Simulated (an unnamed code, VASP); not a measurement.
# Cross-check of TiO2 between VASP and the unnamed code

One calculation is typed for both programs; each brings its own data sets. How far apart do they land? The cell is taken from a series of runs on this material, whose earlier steps may have relaxed, scaled, displaced or heated it; both programs get it as it stands.

Method: plane waves, with VASP 6.6.1 beside it; LDA and PBE, in the unnamed code.

### 1. Starting point

The cell holds 3 atoms: 1 Ti and 2 O. Its edges and angles: a = 2.989 Å, b = 2.989 Å, c = 16.930 Å, α = 90.0°, β = 90.0°, γ = 120.0°. Vacuum lies along c.

### 2. The unnamed code: single point, LDA

The unnamed code runs on its default PAW (the set named soft_2) files.

With cell and atoms fixed, the geometry can't cause a difference; cores, projectors, grids and the points listed under the comparison can.

Input file input.yaml:

```yaml
crystal:
  lattice:
    - [2.9891907318, 3.1e-09, 0.0]
    - [-1.4945953686, 2.588715109, 0.0]
    - [0.0, 0.0, 16.93]
  atoms:
    - { symbol: Ti, position: [0.0, 0.0, 0.500000151] }
    - { symbol: O, position: [0.6666666667, 0.3333333333, 0.5570020487] }
    - { symbol: O, position: [0.3333333333, 0.6666666667, 0.4429979513] }
kpoints:
  mp_grid: { grid: [10, 10, 1] }
scf:
  occupations: { method: fixed }
hamiltonian:
  xc: lda
  pseudopotentials: { kind: paw }
output:
  optics:
    e_range: [0, 12]
    de: 0.05
    sigma: 0.15
    nscf_kmesh: { grid: [18, 18, 1] }
    bands: { spectra_wanted_up_to: 12 }
```

The run is started by

```
dft run input.yaml --threads 4 --pin off --max-ram 8192MiB --backend cpu --events-out ev --progress --plain --runs-dir out
```

Numbers of over 12 decimals in the logs are rounded to 6 here.

The program printed:

```text
Warning: the atoms were moved onto the symmetric positions of the space group found under crystal.symmetry.tolerance 1.0e-5 (fractional; no operation is sought that the atoms, as they stand in a round, miss by more than twice it, and no atom is moved by as much as it), and the run uses the moved positions. Before a round's move an operation carried an atom to 3.41e-6 Å from where it should land, the largest such dist [...]
Engine: dft, x86_64-unknown-linux-gnu
Pseudopotentials: kind: paw
Pseudopotential: Ti, paw, valence charge 12, recommended cutoff 420 eV (normal), Ti.paw
Pseudopotential: O, paw, valence charge 6, recommended cutoff 420 eV (normal), O.paw
Functional definition: SPW92
  exchange = slater_x
  correlation = pw_c
Crystal: 3 atoms, lattice volume = 131.007 Å³
Basis set: ecut = 420 eV, 2481 PW (Γ)
Bands: 16, of which v1, the nominal top of the filled ones, is band 12 counted from 1 (11 counted from 0)
Symmetry: 12 space group operations
Space group: P-3m1 (ITA 164), of the structure as read, at distance tolerance 5.1e-5 Å
k-points: 14 of 100
Non-local potential: Ti, projectors of the file, l = 0: 3, l = 1: 2, l = 2: 3, l = 3: 1
Non-local potential: O, projectors of the file, l = 0: 2, l = 1: 2, l = 2: 1
PAW form: soft (Blöchl's): semilocal exchange-correlation on the pseudo side does not see the compensation charge
PAW frozen core: Ti, regenerated for the run's functional, and the local potential with it (the file was generated under x = pbe(κ = 0.804, μ = 0.219515), c = pbe(β = 0.066725))
PAW frozen core: O, regenerated for the run's functional, and the local potential with it (the file was generated under x = pbe(κ = 0.804, μ = 0.219515), c = pbe(β = 0.066725))
PAW one-centre angular grid: Ti, 590 points (default); XC on 64 Gauss nodes
PAW one-centre angular grid: O, 110 points (default); XC on 64 Gauss nodes
Initial density: superposition of atomic densities (neutral atoms: chi_scale 0, normalization atom), corrected by the library's trained network
Initial wavefunctions: pseudopotential atomic-orbital guess
Functional: x = slater, c = lda
SCF iter   1: F=—  HF=-3564.625683 eV  |F-HF|=—  |Δ(HF+E_count)|=         —  Δρ=1.12e-2  dr2=1.63e-1  ethr=1.77e-3  ⟨swp⟩=4.9  Hψ=1158  notcnv=0  defer=17
preconditioner: auto → none  [insulator: Δε(μ)=2.406 eV  Ē_g=9.682 eV  n_scr=10 (ndim 8)  ℏωp=13.0 eV  f_vac=0.723  ε∞_Penn≈2.8]
SCF iter   2: F=—  HF=-3564.665628 eV  |F-HF|=—  |Δ(HF+E_count)|=   3.99e-2  Δρ=1.68e-2  dr2=3.85e-1  ethr=6.77e-4  ⟨swp⟩=2.9  Hψ=519  notcnv=0  defer=26  recentre
SCF iter   3: F=—  HF=-3564.596434 eV  |F-HF|=—  |Δ(HF+E_count)|=   6.92e-2  Δρ=2.62e-3  dr2=6.44e-3  ethr=6.77e-4  ⟨swp⟩=2.0  Hψ=362  notcnv=0  defer=17
SCF iter   4: F=—  HF=-3564.595154 eV  |F-HF|=—  |Δ(HF+E_count)|=   1.28e-3  Δρ=5.63e-4  dr2=2.83e-4  ethr=2.68e-5  ⟨swp⟩=3.9  Hψ=558  notcnv=0  defer=28
SCF iter   5: F=—  HF=-3564.595171 eV  |F-HF|=—  |Δ(HF+E_count)|=   1.69e-5  Δρ=3.19e-4  dr2=1.21e-4  ethr=1.18e-6  ⟨swp⟩=2.1  Hψ=422  notcnv=0  defer=28
SCF iter   6: F=—  HF=-3564.595152 eV  |F-HF|=—  |Δ(HF+E_count)|=   1.86e-5  Δρ=9.85e-5  dr2=1.15e-5  ethr=5.06e-7  ⟨swp⟩=2.1  Hψ=324  notcnv=0  defer=28
SCF iter   7: F=—  HF=-3564.595147 eV  |F-HF|=—  |Δ(HF+E_count)|=   4.94e-6  Δρ=1.20e-5  dr2=1.79e-7  ethr=4.80e-8  ⟨swp⟩=2.3  Hψ=358  notcnv=0  defer=28
SCF iter   8: F=—  HF=-3564.595147 eV  |F-HF|=—  |Δ(HF+E_count)|=   1.89e-7  Δρ=1.37e-6  dr2=3.17e-9  ethr=7.46e-10  ⟨swp⟩=2.6  Hψ=412  notcnv=0  defer=25
SCF iter   9: F=—  HF=-3564.595147 eV  |F-HF|=—  |Δ(HF+E_count)|=  5.11e-10  Δρ=5.38e-7  dr2=4.81e-10  ethr=1.32e-11  ⟨swp⟩=2.8  Hψ=372  notcnv=0  defer=25
SCF iter  10: F=—  HF=-3564.595147 eV  |F-HF|=—  |Δ(HF+E_count)|=  1.00e-10  Δρ=1.57e-7  dr2=3.44e-11  ethr=2.01e-12  ⟨swp⟩=2.1  Hψ=262  notcnv=0  defer=25
SCF iter  11: F=-3564.595147 eV  HF=-3564.595147 eV  |F-HF|=1.14e-11  |Δ(HF+E_count)|=  6.82e-12  Δρ=1.63e-8  dr2=2.24e-13  ethr=1.00e-12  ⟨swp⟩=6.5  Hψ=798  notcnv=0
SCF 1 converged in 11 iterations: F = -3564.595147 eV  dr2 = 2.24e-13
  greatest PAW one-centre occupation: 0.999 electrons in one spin orbital (limit 2), on the Ti atom at site 0 (counted from 0), in its partial waves of l = 0
NSCF: frozen V_eff on 37 k-points
NSCF: frozen V_eff on 1 k-points
[...]
output.optics: what the bands over the 26 summed would add to eps1, eps2 and the energy-loss function is held between a lower and an upper bound (15 Lanczos steps). eps1, eps2 and their loss function (loss_summed_bands) are given on every row as the summed bands alone make them. Along an axis, on a row where the two bounds hold the loss function to about 1 % of the greater of itself and 0.5 % of |1/eps|, its cell (loss_completed) is given, with the completed eps1 and eps2 that it is formed of (a cell that is left empty reads nan in the table and null in the record). The two bounds hold it so along every axis on all 241 rows up to 12.000 eV. [rest of the remark cut]
SCF converged after 11 iterations
Free energy (F): -3564.595147 eV
Harris-Foulkes:  -3564.595147 eV  (|F-HF|=1.14e-11)
Internal energy: -3564.595147 eV  (E = F + TS)
E sigma→0 (E₀):  -3564.595147 eV
Fermi energy:    -4.656294 eV
--- Per-component energies (eV) ---
  E_band       = -506.570286
  E_kinetic    = 618.688931
  E_local      = -14598.964324  (includes V_loc(G=0)·N_el)
  E_nonlocal   = 105.966031
  E_hartree    = 6958.235625
  E_xc         = -241.902623
  E_vxc        = -308.415172  (∫ρ·V_xc dr)
  E_paw        = -1289.982060  (= ΣΔE_a)
  E_vpaw       = -240.322200  (= ΣTr[D̂ρ^β])
  E_aug_tail   = 0.005197  (compensation charges beyond the density's cutoff)
  E_ewald      = 4882.838282
  E_core_change = 0.519793  (= ΣΔE_core)
  E_smearing   = -0.000000  (= −TS)
  E_closure    = 0.000000  (closes the sum)
  Σ components = -3564.595147   (vs F -3564.595147, Δ=0.00e0)
--- Band table (eV; the first three rows and the last of 14) ---
  k-point 0: bands = [... 8 lower, -8.2863, -5.3150, -4.8197, -4.8197, -2.0101, -2.0101, -0.2769, 2.2589]
  k-point 1: bands = [... 8 lower, -8.1732, -5.3547, -5.0751, -5.0414, -1.8712, -1.7727, -0.3142, 1.9185]
  k-point 2: bands = [... 8 lower, -7.8093, -6.3336, -5.4687, -4.7490, -1.6770, -1.3266, -0.4482, 1.4109]
  k-point 13: bands = [... 8 lower, -7.3282, -6.1997, -6.1224, -5.5796, -1.7560, -0.7780, -0.6990, 1.6464]
```

Elapsed: 7.7 s, on 4 threads of Intel Xeon 6975P-C (Granite Rapids), shared host; peak memory 0.72 GiB.

### 3. VASP: single point, LDA

The same cell, functional (in two slightly different forms) and mesh now go to VASP, with its own data sets.

Lines of VASP's logs that name or quote its potential files are left out.

Input file INCAR:

```
SYSTEM = TiO2
PREC = Accurate
ENCUT = 520
EDIFF = 1E-06
NELM = 120
ISMEAR = 0
SIGMA = 0.01
LREAL = .FALSE.
ALGO = Normal
GGA = PW92
NBANDS = 18
LASPH = .TRUE.
LORBIT = 11
LWAVE = .FALSE.
LCHARG = .FALSE.
ISIF = 2
GGA_COMPAT = .FALSE.
EFERMI = MIDGAP
KPAR = 2
```

Input file POSCAR:

```
TiO2
1.0
    2.9891907318      0.0000000031      0.0000000000
   -1.4945953686      2.5887151090      0.0000000000
    0.0000000000      0.0000000000     16.9300000000
Ti O
1 2
Direct
    0.0000000000      0.0000000000      0.5000000000
    0.6666666667      0.3333333333      0.5570020487
    0.3333333333      0.6666666667      0.4429979513
```

Input file KPOINTS:

```
Automatic mesh
0
Gamma
10 10 1
0 0 0
```

Potentials, in the order of the species: Ti_sv and O (LDA family, release 64).

The run is started by

```
mpirun -np 2 vasp_std
```

The program printed:

```text
[banner, memory and clock lines left out]
running    2 mpi-ranks, on    1 nodes
 distrk:  each k-point on    1 cores,    2 groups
 distr:  one band on    1 cores,    1 groups

 POSCAR found type information on POSCAR TiO
 POSCAR found :  2 types and       3 ions
|                                                                             |
|               ----> ADVICE to this user running VASP <----                  |
|                                                                             |
|     You enforced a specific xc type in the INCAR file but a different       |
|     [... a line on the potential file left out ...]
|     I HOPE YOU KNOW WHAT YOU ARE DOING!                                     |
|                                                                             |

 LDA part: xc-table for (Slater(with rela. corr.)+PW92), standard interpolation
 POSCAR, INCAR and KPOINTS ok, starting setup
 FFT: planning ... GRIDC
 FFT: planning ... GRID_SOFT
 FFT: planning ... GRID
 WAVECAR not read
 entering main loop
       N       E                     dE             d eps       ncg     rms          rms(c)
DAV:   1     0.251284190149E+03    0.25128E+03   -0.12288E+04   560   0.117E+03
DAV:   2    -0.220666800937E+01   -0.25349E+03   -0.24672E+03   648   0.342E+02
DAV:   3    -0.356135979159E+02   -0.33407E+02   -0.33286E+02   782   0.126E+02
DAV:   4    -0.369318933477E+02   -0.13183E+01   -0.13166E+01   702   0.230E+01
DAV:   5    -0.370031149135E+02   -0.71222E-01   -0.71209E-01   730   0.419E+00    0.215E+01
DAV:   6    -0.297595636152E+02    0.72436E+01   -0.51162E+01   672   0.798E+01    0.101E+01
DAV:   7    -0.290949572972E+02    0.66461E+00   -0.14388E+01   672   0.345E+01    0.694E+00
DAV:   8    -0.289530272039E+02    0.14193E+00   -0.33523E+00   572   0.212E+01    0.358E+00
DAV:   9    -0.288223317618E+02    0.13070E+00   -0.52689E-01   600   0.738E+00    0.148E+00
DAV:  10    -0.288104063309E+02    0.11925E-01   -0.20913E-02   624   0.158E+00    0.108E+00
DAV:  11    -0.287984578393E+02    0.11948E-01   -0.55364E-02   608   0.276E+00    0.156E-01
DAV:  12    -0.287984165577E+02    0.41282E-04   -0.32616E-03   616   0.539E-01    0.952E-02
DAV:  13    -0.287986433958E+02   -0.22684E-03   -0.30129E-04   558   0.131E-01    0.701E-02
DAV:  14    -0.287988877902E+02   -0.24439E-03   -0.10771E-03   588   0.371E-01    0.678E-02
DAV:  15    -0.287990384927E+02   -0.15070E-03   -0.55961E-04   596   0.284E-01    0.383E-02
DAV:  16    -0.287990754449E+02   -0.36952E-04   -0.43538E-05   650   0.776E-02    0.177E-02
DAV:  17    -0.287992631066E+02   -0.18766E-03   -0.59573E-05   562   0.496E-02    0.155E-02
DAV:  18    -0.287992854727E+02   -0.22366E-04   -0.13456E-05   644   0.256E-02    0.665E-03
DAV:  19    -0.287993382225E+02   -0.52750E-04   -0.67333E-06   658   0.220E-02    0.669E-03
DAV:  20    -0.287993484791E+02   -0.10257E-04   -0.36876E-06   534   0.189E-02    0.239E-03
DAV:  21    -0.287993578860E+02   -0.94069E-05   -0.67272E-07   482   0.679E-03    0.125E-03
DAV:  22    -0.287993593505E+02   -0.14644E-05   -0.10813E-07   444   0.206E-03    0.571E-04
DAV:  23    -0.287993595587E+02   -0.20819E-06   -0.91938E-09   336   0.968E-04
   1 F= -.28799360E+02 E0= -.28799360E+02  d E =0.000000E+00
```

Parts of OUTCAR (step 3):

```text
ion  position               nearest neighbor table
   1  0.000  0.000  0.500-   2 1.98   3 1.98   2 1.98   3 1.98   2 1.98   3 1.98
   2  0.667  0.333  0.557-   1 1.98   1 1.98   1 1.98
   3  0.333  0.667  0.443-   1 1.98   1 1.98   1 1.98

  LATTYP: Found a hexagonal cell.
 ALAT       =     2.9891907318
 C/A-ratio  =     5.6637402960

 Subroutine GETGRP returns: Found 12 space group operations
 (whereof 12 operations were pure point group operations)

The static configuration has the point symmetry D_3d.

 Found     14 irreducible k-points:

   k-points           NKPTS =     14   k-points in BZ     NKDIM =     14   number of bands    NBANDS=     18

   dimension x,y,z NGX =    24 NGY =   24 NGZ =  126
   dimension x,y,z NGXF=    48 NGYF=   48 NGZF=  252

   ENCUT  =  520.0 eV  38.22 Ry    6.18 a.u.   5.56  5.56 31.48*2*pi/ulx,y,z

   NELECT =      24.0000    total number of electrons

 k-points in reciprocal lattice and weights: Automatic mesh
   0.00000000  0.00000000  0.00000000       0.010
   0.10000000  0.00000000  0.00000000       0.060
   0.20000000  0.00000000  0.00000000       0.060
   0.30000000  0.00000000  0.00000000       0.060
   0.40000000  0.00000000  0.00000000       0.060
   0.50000000  0.00000000  0.00000000       0.030
   0.10000000  0.10000000  0.00000000       0.060
   0.20000000  0.10000000  0.00000000       0.120
   0.30000000  0.10000000  0.00000000       0.120
[...]
0.40000000  0.20000000  0.00000000       0.060
   0.30000000  0.30000000  0.00000000       0.060

 average (electrostatic) potential at core
       1 -85.9890       2 -80.0845       3 -80.0845

 E-fermi :  -4.3576

 k-point     1 :       0.0000    0.0000    0.0000
  band No.  band energies     occupation
    ...
      8      -9.3068      2.00000
      9      -9.3068      2.00000
     10      -6.3332      2.00000
     11      -5.8360      2.00000
     12      -5.8360      2.00000
     13      -3.0477      0.00000
     14      -3.0477      0.00000
     15      -1.3067      0.00000
     16       1.2203      0.00000
     17       1.2203      0.00000
    ...

 k-point     2 :       0.1000    0.0000    0.0000
  band No.  band energies     occupation
    ...
      8      -9.2024      2.00000
      9      -9.1766      2.00000
     10      -6.3716      2.00000
     11      -6.0918      2.00000
     12      -6.0582      2.00000
     13      -2.9072      0.00000
     14      -2.8092      0.00000
     15      -1.3453      0.00000
     16       0.8828      0.00000
     17       1.1585      0.00000
    ...

 k-point     3 :       0.2000    0.0000    0.0000
  band No.  band energies     occupation
    ...
      8      -8.9352      2.00000
      9      -8.8123      2.00000
     10      -7.3502      2.00000
     11      -6.4857      2.00000
     12      -5.7629      2.00000
     13      -2.7099      0.00000
     14      -2.3618      0.00000
     15      -1.4815      0.00000
     16       0.3738      0.00000
     17       1.0406      0.00000
    ...

  Total       -2.5174621     -2.5174621     -1.3534847      0.0000000      0.0000000      0.0000000
  in kB      -30.7878013    -30.7878013    -16.5527099      0.0000000      0.0000000      0.0000000
  external PRESSURE =     -26.0427708 kB  Pullay stress =       0.0000000 kB

  energy-cutoff  :      520.00
  volume of cell :      131.01
      direct lattice vectors                 reciprocal lattice vectors
     2.989190732  0.000000003  0.000000000     0.334538706  0.193146012  0.000000000
    -1.494595369  2.588715109  0.000000000    -0.000000000  0.386292024  0.000000000
     0.000000000  0.000000000 16.930000000     0.000000000  0.000000000  0.059066745

 POSITION                                       TOTAL-FORCE (eV/Angst)
 -----------------------------------------------------------------------------------
      0.00000      0.00000      8.46500        -0.000000      0.000000      0.000000
      1.49460      0.86291      9.43004         0.000000     -0.000000     -0.675439
     -0.00000      1.72581      7.49996        -0.000000      0.000000      0.675439
 -----------------------------------------------------------------------------------
    total drift:                                0.000000     -0.000000      0.000000

  FREE ENERGIE OF THE ION-ELECTRON SYSTEM (eV)
  ---------------------------------------------------
  free  energy   TOTEN  =       -28.7993595587 eV

  energy  without entropy=      -28.7993595587  energy(sigma->0) =      -28.79935956

 total charge
# of ion       s       p       d       tot
------------------------------------------
    1        2.216   6.295   1.777  10.288
    2        1.566   3.438   0.000   5.003
    3        1.566   3.438   0.000   5.003
--------------------------------------------------
tot          5.347  13.171   1.777  20.295

[... 3 further parts left out ...]
```

### 4. Side by side

Known differences besides the potentials themselves: fixed occupations in the unnamed code, narrow Gaussian smearing in VASP; the cutoff is 420 eV in the unnamed code and 520 eV in VASP; VASP's log shows a relativistic correction to its local exchange, the unnamed code's none. Total energies have different zeros and are not compared.

Compared:

```
              quantity  unnamed  VASP  difference
gap on the k mesh (eV)   2.646  2.620      +0.026
```

A gap on the mesh is an upper bound, since the band edges may lie between its points. Where the cell holds vacuum, a pressure given here is an average over it and none of the material.

### 5. VASP: single point, PBE, pair 2

A single point takes one fixed geometry, so differences don't come from the geometry; what else differs is listed under the comparison.

INCAR, as its differences from that of step 3:

```diff
@@ -9,3 +9,3 @@
 ALGO = Normal
-GGA = PW92
+GGA = PE
 NBANDS = 18
```

Input file POSCAR:

```
TiO2
1.0
    2.8696231026      0.0000000030      0.0000000000
   -1.4348115539      2.4851665046      0.0000000000
    0.0000000000      0.0000000000     16.9300000000
Ti O
1 2
Direct
    0.0000000000      0.0000000000      0.5000000000
    0.6666666667      0.3333333333      0.5570020487
    0.3333333333      0.6666666667      0.4429979513
```

Input file KPOINTS:

```
Automatic mesh
0
Gamma
11 11 1
0 0 0
```

Potentials, in the order of the species: Ti_sv and O (PBE family, release 64).

The run is started by

```
mpirun -np 2 vasp_std
```

The program printed:

```text
[banner, memory and clock lines left out]
running    2 mpi-ranks, on    1 nodes
[...]
LDA part: xc-table for (Slater+PW92), standard interpolation
 POSCAR, INCAR and KPOINTS ok, starting setup
[...]
entering main loop
       N       E                     dE             d eps       ncg     rms          rms(c)
DAV:   1     0.246794029060E+03    0.24679E+03   -0.12897E+04   672   0.119E+03
DAV:   2    -0.275213490961E+01   -0.24955E+03   -0.24260E+03   770   0.338E+02
DAV:   3    -0.328493066042E+02   -0.30097E+02   -0.29995E+02   866   0.121E+02
DAV:   4    -0.339960199574E+02   -0.11467E+01   -0.11454E+01   808   0.210E+01
[...]
DAV:  22    -0.262495456331E+02   -0.66461E-05   -0.17383E-06   630   0.118E-02    0.637E-03
DAV:  23    -0.262495523492E+02   -0.67161E-05   -0.51014E-07   570   0.603E-03    0.458E-03
DAV:  24    -0.262495532118E+02   -0.86260E-06   -0.45602E-07   576   0.517E-03
   1 F= -.26249553E+02 E0= -.26249553E+02  d E =0.000000E+00
```

Parts of OUTCAR (step 5):

```text
  Total        5.9361701      5.9361701      2.3178113     -0.0000000     -0.0000000     -0.0000000
  in kB       78.7734028     78.7734028     30.7575221     -0.0000000     -0.0000000     -0.0000000
  external PRESSURE =      62.7681092 kB  Pullay stress =       0.0000000 kB

 POSITION                                       TOTAL-FORCE (eV/Angst)
 -----------------------------------------------------------------------------------
      0.00000      0.00000      8.46500         0.000000      0.000000      0.000000
      1.43481      0.82839      9.43004         0.000000     -0.000000      1.226161
     -0.00000      1.65678      7.49996        -0.000000     -0.000000     -1.226161
 -----------------------------------------------------------------------------------
    total drift:                                0.000000     -0.000000      0.000000

  FREE ENERGIE OF THE ION-ELECTRON SYSTEM (eV)
  ---------------------------------------------------
  free  energy   TOTEN  =       -26.2495532118 eV

  energy  without entropy=      -26.2495532118  energy(sigma->0) =      -26.24955321

[... 3 further parts left out ...]
[key lines of the parts left out:]
E-fermi :  -3.7227
```

[end of part 1 of 2]

[Lines on the potential files, build, host, timing and source positions are cut from VASP's logs without a mark.]

[Logs are printed without paths, hosts, clocks, repeated set-up lines and the standing remarks that a program may print on its own settings, such as how far it seeks lower states.]

[Hosts, paths, dates, database ids (printed as entryN), source tags and the programs' standing remarks are cut or masked in the printed files.]

[VASP runs that did not converge can be left out without a line of their own.]
